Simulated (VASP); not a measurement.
# LaI (P6_3/mmc) in VASP: notebook

Runs on LaI. Level: r2SCAN. Tasks: single point.

Everything below comes from runs of VASP 6.6.1. Logs are shortened: lines on timing, memory, paths and dates and some standing lists are left out, and cuts for length are marked.

## 1. The cell of the first run

Symmetry: P6_3/mmc, No. 194, hexagonal system. Conventional cell: a = 4.011 Å, b = 4.011 Å, c = 9.828 Å, α = 90.00°, β = 90.00°, γ = 120.00°. Within 4.4 Å of La (site symmetry -3m) lie 6 I at 3.38 Å and 6 La at 4.01 Å. Within 4.4 Å of I (site symmetry -6m2) lie 6 La at 3.38 Å and 6 I at 4.01 Å.

## 2. Single point, r2SCAN

Contents of POSCAR:

```
LaI
1.0
    4.0113438515      0.0000000029      0.0000000000
   -2.0056719282      3.4739256773      0.0000000000
    0.0000000000      0.0000000000      9.8278623700
La I
2 2
Direct
    0.0000000000      0.0000000000      0.0000000000
    0.0000000000      0.0000000000      0.5000000000
    0.3333333333      0.6666666667      0.2500000000
    0.6666666667      0.3333333333      0.7500000000
```

Contents of INCAR.step1:

```
SYSTEM = LaI
PREC = Accurate
ENCUT = 520
ISMEAR = -1
SIGMA = 0.1
LREAL = .False.
LASPH = .True.
NELM = 80
NBANDS = 26
GGA = PE
ALGO = Normal
EDIFF = 1E-4
LWAVE = .True.
LCHARG = .False.
```

Contents of INCAR.step2:

```
SYSTEM = LaI
PREC = Accurate
ENCUT = 520
EDIFF = 1E-6
ISMEAR = -1
SIGMA = 0.1
LREAL = .False.
LASPH = .True.
NELM = 80
ALGO = Normal
ISIF = 2
LWAVE = .False.
LCHARG = .False.
METAGGA = R2SCAN
LMIXTAU = .True.
NBANDS = 26
ISTART = 1
```

Contents of KPOINTS:

```
Automatic mesh
0
Gamma
  10 10 4
  0 0 0
```

Potentials or basis: VASP PAW PBE potentials, release 64 (La, I).

Started as:

```bash
> cat potpaw_PBE.64/La/POTCAR potpaw_PBE.64/I/POTCAR > POTCAR
> cp INCAR.step1 INCAR
> mpirun -np 1 vasp_std > vasp.out
> cp INCAR.step2 INCAR
> mpirun -np 1 vasp_std > vasp.out
```

OUTCAR:

```text
SYSTEM = LaI
   PREC = Accurate
   ENCUT = 520
   EDIFF = 1E-6
   ISMEAR = -1
   LREAL = .False.
   LASPH = .True.
   NELM = 80
   ISIF = 2
   METAGGA = R2SCAN
   ISTART = 1

 ion  position               nearest neighbor table
   1  0.000  0.000  0.000-   3 3.38   4 3.38   4 3.38   3 3.38   4 3.38   3 3.38
   2  0.000  0.000  0.500-   3 3.38   4 3.38   4 3.38   3 3.38   4 3.38   3 3.38
   3  0.333  0.667  0.250-   1 3.38   2 3.38   1 3.38   2 3.38   1 3.38   2 3.38
   4  0.667  0.333  0.750-   1 3.38   2 3.38   1 3.38   2 3.38   1 3.38   2 3.38

  LATTYP: Found a hexagonal cell.
 ALAT       =     4.0113438515
 C/A-ratio  =     2.4500174340

  Lattice vectors:

 A1 = (   4.0113438515,   0.0000000029,   0.0000000000)
 A2 = (  -2.0056719282,   3.4739256773,   0.0000000000)
 A3 = (   0.0000000000,   0.0000000000,   9.8278623700)

Analysis of symmetry for initial positions (statically):
=====================================================================
 Subroutine PRICEL returns:
 Original cell was already a primitive cell.

 Routine SETGRP: Setting up the symmetry group for a
 hexagonal supercell.

 Subroutine GETGRP returns: Found 24 space group operations
 (whereof 12 operations were pure point group operations)
 out of a pool of 24 trial point group operations.

The static configuration has the point symmetry D_3d.
 The point group associated with its full space group is D_6h.

Analysis of symmetry for dynamics (positions and initial velocities):
=====================================================================
 Subroutine PRICEL returns:
 Original cell was already a primitive cell.

 Routine SETGRP: Setting up the symmetry group for a
 hexagonal supercell.

 Subroutine GETGRP returns: Found 24 space group operations
 (whereof 12 operations were pure point group operations)
 out of a pool of 24 trial point group operations.

The dynamic configuration has the point symmetry D_3d.
 The point group associated with its full space group is D_6h.

 Subroutine INISYM returns: Found 24 space group operations
 (whereof 12 operations are pure point group operations),
 and found     1 'primitive' translations

----------------------------------------------------------------------------------------

                                     Primitive cell

[... 90 lines left out ...]
   LSORBIT =      F    spin-orbit coupling
   LASPH  =      T    aspherical Exc in radial PAW
   ENCUT  =  520.0 eV  38.22 Ry    6.18 a.u.   7.46  7.46 18.27*2*pi/ulx,y,z
   NELM   =     80;   NELMIN=  2; NELMDL=  0     # of ELM steps
   EDIFF  = 0.1E-05   stopping-criterion for ELM
   LREAL  =      F    real-space projection
   EDIFFG = 0.1E-04   stopping-criterion for IOM
   NSW    =      0    number of steps for IOM
   IBRION =     -1    ionic relax: 0-MD 1-quasi-New 2-CG
   NFREE  =      0    steps in history (QN), initial steepest desc. (CG)
   ISIF   =      2    stress and relaxation
   ISYM   =      2    0-nonsym 1-usesym 2-fastsym
   POTIM  = 0.5000    time-step for ionic-motion
   TEBEG  =    0.0;   TEEND  =   0.0 temperature during run
   PSTRESS=    0.0 pullay stress
   NELECT =      36.0000    total number of electrons
   NUPDOWN=      -1.0000    fix difference up-down
   EMIN   =  10.00;   EMAX   =-10.00  energy-range for DOS
   EFERMI =   0.00;   METHOD = LEGACY
   ISMEAR =    -1;   SIGMA  =   0.10  broadening in eV -4-tet -1-fermi 0-gaus
   EFERMI_NEDOS =   21; number of points for ismear=-14 and -15
   IALGO  =     38    algorithm
   IMIX   =      4    mixing-type and parameters
     AMIX     =   0.40;   BMIX     =  1.00
     AMIX_MAG =   1.60;   BMIX_MAG =  1.00
  volume/ion in A,a.u.               =      34.24       231.05
  Fermi-wavevector in a.u.,A,eV,Ry     =   1.048703  1.981761 14.963387  1.099778
  Thomas-Fermi vector in A             =   2.183636
   LORBIT       =      0    0 simple, 1 ext, 2 COOP (PROOUT), +10 PAW based schemes
   METAGGA = R2SCAN    functional components
   LHFCALC =     F    Hartree Fock is set to
   AEXX    =    0.0000 exact exchange contribution
   IVDW    =     0    specifies the selected vdW correction
   LEPSILON=     F    determine dielectric tensor
   LRPA    =     F    only Hartree local field effects (RPA)
 non-spin polarized calculation
  energy-cutoff  :      520.00
  volume of cell :      136.95
 maximum number of plane-waves:      3715
 NGX is ok and might be reduce to    30
   NGX = 15   NGY = 15   NGZ = 37

 number of electron      36.0000001 magnetization

 Free energy of the ion-electron system (eV)
  ---------------------------------------------------
  ext. energy  EPLUGINS =         0.00000000
  ---------------------------------------------------
  free energy    TOTEN  =      -113.66098634 eV

  energy without entropy =     -113.58798840  energy(sigma->0) =     -113.62448737

 E-fermi :   8.5235     XC(G=0):  -9.9933

 val. band max:        8.5164058528   @ k =   0.2000   0.2000   0.0000
 cond. band min:       8.5746343994   @ k =   0.3000   0.3000   0.2500
 fundamental gap:      0.0582285466
 Fermi energy:         8.5235302297

 k-point     1 :       0.0000    0.0000    0.0000
  band No.  band energies     occupation
      1     -26.2420      2.00000
      2     -26.2377      2.00000
      3     -10.1720      2.00000
      4      -9.7292      2.00000
      5      -9.1822      2.00000
      6      -9.1822      2.00000
[... 685 lines left out ...]
     25      10.0487      0.00000
     26      10.0870      0.00000

 [... further k-points ...]

------------------------ aborting loop because EDIFF is reached ----------------------------------------

  FORCE on cell =-STRESS in cart. coord.  units (eV):
  Direction    XX          YY          ZZ          XY          YZ          ZX
  --------------------------------------------------------------------------------------
  -------------------------------------------------------------------------------------
  Total       -0.7836553     -0.7836553     -0.8365769     -0.0000000      0.0000000      0.0000000
  in kB       -9.1678222     -9.1678222     -9.7869407     -0.0000000      0.0000000      0.0000000
  external PRESSURE =      -9.3741951 kB  Pullay stress =       0.0000000 kB

 VOLUME and BASIS-vectors are now :
 -----------------------------------------------------------------------------
  energy-cutoff  :      520.00
  volume of cell :      136.95
      direct lattice vectors                 reciprocal lattice vectors
     4.011343852  0.000000003  0.000000000     0.249293014  0.143929389  0.000000000
    -2.005671928  3.473925677  0.000000000    -0.000000000  0.287858778  0.000000000
     0.000000000  0.000000000  9.827862370     0.000000000  0.000000000  0.101751527

 POSITION                                       TOTAL-FORCE (eV/Angst)
 -----------------------------------------------------------------------------------
      0.00000      0.00000      0.00000        -0.000000      0.000000     -0.000000
      0.00000      0.00000      4.91393        -0.000000      0.000000     -0.000000
     -0.00000      2.31595      2.45697         0.000000      0.000000      0.000000
      2.00567      1.15798      7.37090        -0.000000     -0.000000     -0.000000
 -----------------------------------------------------------------------------------
    total drift:                                0.000000     -0.000000      0.000000

  FREE ENERGIE OF THE ION-ELECTRON SYSTEM (eV)
  ---------------------------------------------------
  free  energy   TOTEN  =      -113.6609863418 eV

  energy  without entropy=     -113.5879883981  energy(sigma->0) =     -113.62448737
```

It took 11 min on 1 thread of Intel Xeon Platinum 8488C (Sapphire Rapids), shared host; peak memory 0.38 GiB.

Results:

```yaml
Free_energy: -113.6610 eV
Pressure: -0.9 GPa
Band_gap_on_the_k_mesh: zero (bands 18 and 19 overlap by 0.42 eV)
```

Levels at points of the mesh, in eV from the Fermi level:
```
           k point  band 14  band 15  band 16  band 17  band 18  band 19  band 20  band 21  band 22  band 23
(0.00, 0.00, 0.00)    -3.90    -3.52    -3.52    -2.05    -0.19     0.78     0.78     0.92     1.20     1.26
(0.50, 0.00, 0.00)    -4.91    -4.65    -4.16    -1.46    -1.26     1.09     1.27     1.29     1.35     1.40
(0.00, 0.00, 0.50)    -3.72    -3.72    -3.72    -1.16    -1.16     1.09     1.09     1.09     1.09     1.13
(0.50, 0.00, 0.50)    -5.51    -4.42    -4.42    -1.21    -1.21     0.98     0.98     1.29     1.29     1.46
```

Caveat: the PAW data sets were made with another functional, which shifts forces and pressure a little; spin-orbit coupling is left out, which moves the levels of the heavy elements.

## 3. Single point, r2SCAN

This run uses another cell than the first one, of 34.91 Å³/atom.

Contents of POSCAR:

```
LaI
1.0
    4.0373922695      0.0000000029      0.0000000000
   -2.0186961373      3.4964842690      0.0000000000
    0.0000000000      0.0000000000      9.8916814500
La I
2 2
Direct
    0.0000000000      0.0000000000      0.0000000000
    0.0000000000      0.0000000000      0.5000000000
    0.3333333333      0.6666666667      0.2500000000
    0.6666666667      0.3333333333      0.7500000000
```

Contents of INCAR.step1:

```
  ALGO = Normal
  EDIFF = 1E-4
  ENCUT = 520
  GGA = PE
  ISMEAR = -1
  LASPH = True
  LCHARG = False
  LREAL = False
  LWAVE = True
  NBANDS = 26
  NELM = 80
  PREC = Accurate
  SIGMA = 0.1
```

Contents of INCAR.step2:

```
  ALGO = Normal
  EDIFF = 1E-6
  ENCUT = 520
  ISIF = 2
  ISMEAR = -1
  ISTART = 1
  LASPH = True
  LCHARG = False
  LMIXTAU = True
  LREAL = False
  LWAVE = False
  METAGGA = R2SCAN
  NBANDS = 26
  NELM = 80
  PREC = Accurate
  SIGMA = 0.1
```

Contents of KPOINTS:

```
k-points
0
Gamma
  10 10 4
```

Potentials or basis: VASP PAW PBE potentials, release 64 (La, I).

Started as:

```bash
> cat potpaw_PBE.64/La/POTCAR potpaw_PBE.64/I/POTCAR > POTCAR
> cp INCAR.step1 INCAR
> mpirun -np 1 vasp_std > vasp.out
> cp INCAR.step2 INCAR
> mpirun -np 1 vasp_std > vasp.out
```

It took 17 min on 1 thread of Intel Xeon Platinum 8488C (Sapphire Rapids), shared host; peak memory 0.38 GiB.

Results (log left out):

* Free energy: -113.6398 eV
* Pressure: -1.6 GPa
* Band gap on the k mesh: zero (bands 18 and 19 overlap by 0.41 eV)

Levels at points of the mesh, in eV from the Fermi level:
```tsv
k point	band 15	band 16	band 17	band 18	band 19	band 20	band 21	band 22
(0.00, 0.00, 0.00)	-3.53	-3.53	-2.03	-0.20	0.78	0.78	0.90	1.16
(0.50, 0.00, 0.00)	-4.62	-4.16	-1.42	-1.23	1.06	1.22	1.24	1.30
(0.00, 0.00, 0.50)	-3.73	-3.73	-1.15	-1.15	1.07	1.07	1.07	1.07
(0.50, 0.00, 0.50)	-4.40	-4.40	-1.17	-1.17	0.96	0.96	1.24	1.24
```

Caveat: the PAW data sets were made with another functional, which shifts forces and pressure a little; spin-orbit coupling is left out, which moves the levels of the heavy elements.

The gap in the log of VASP goes by the Fermi energy; the results here count the filled bands.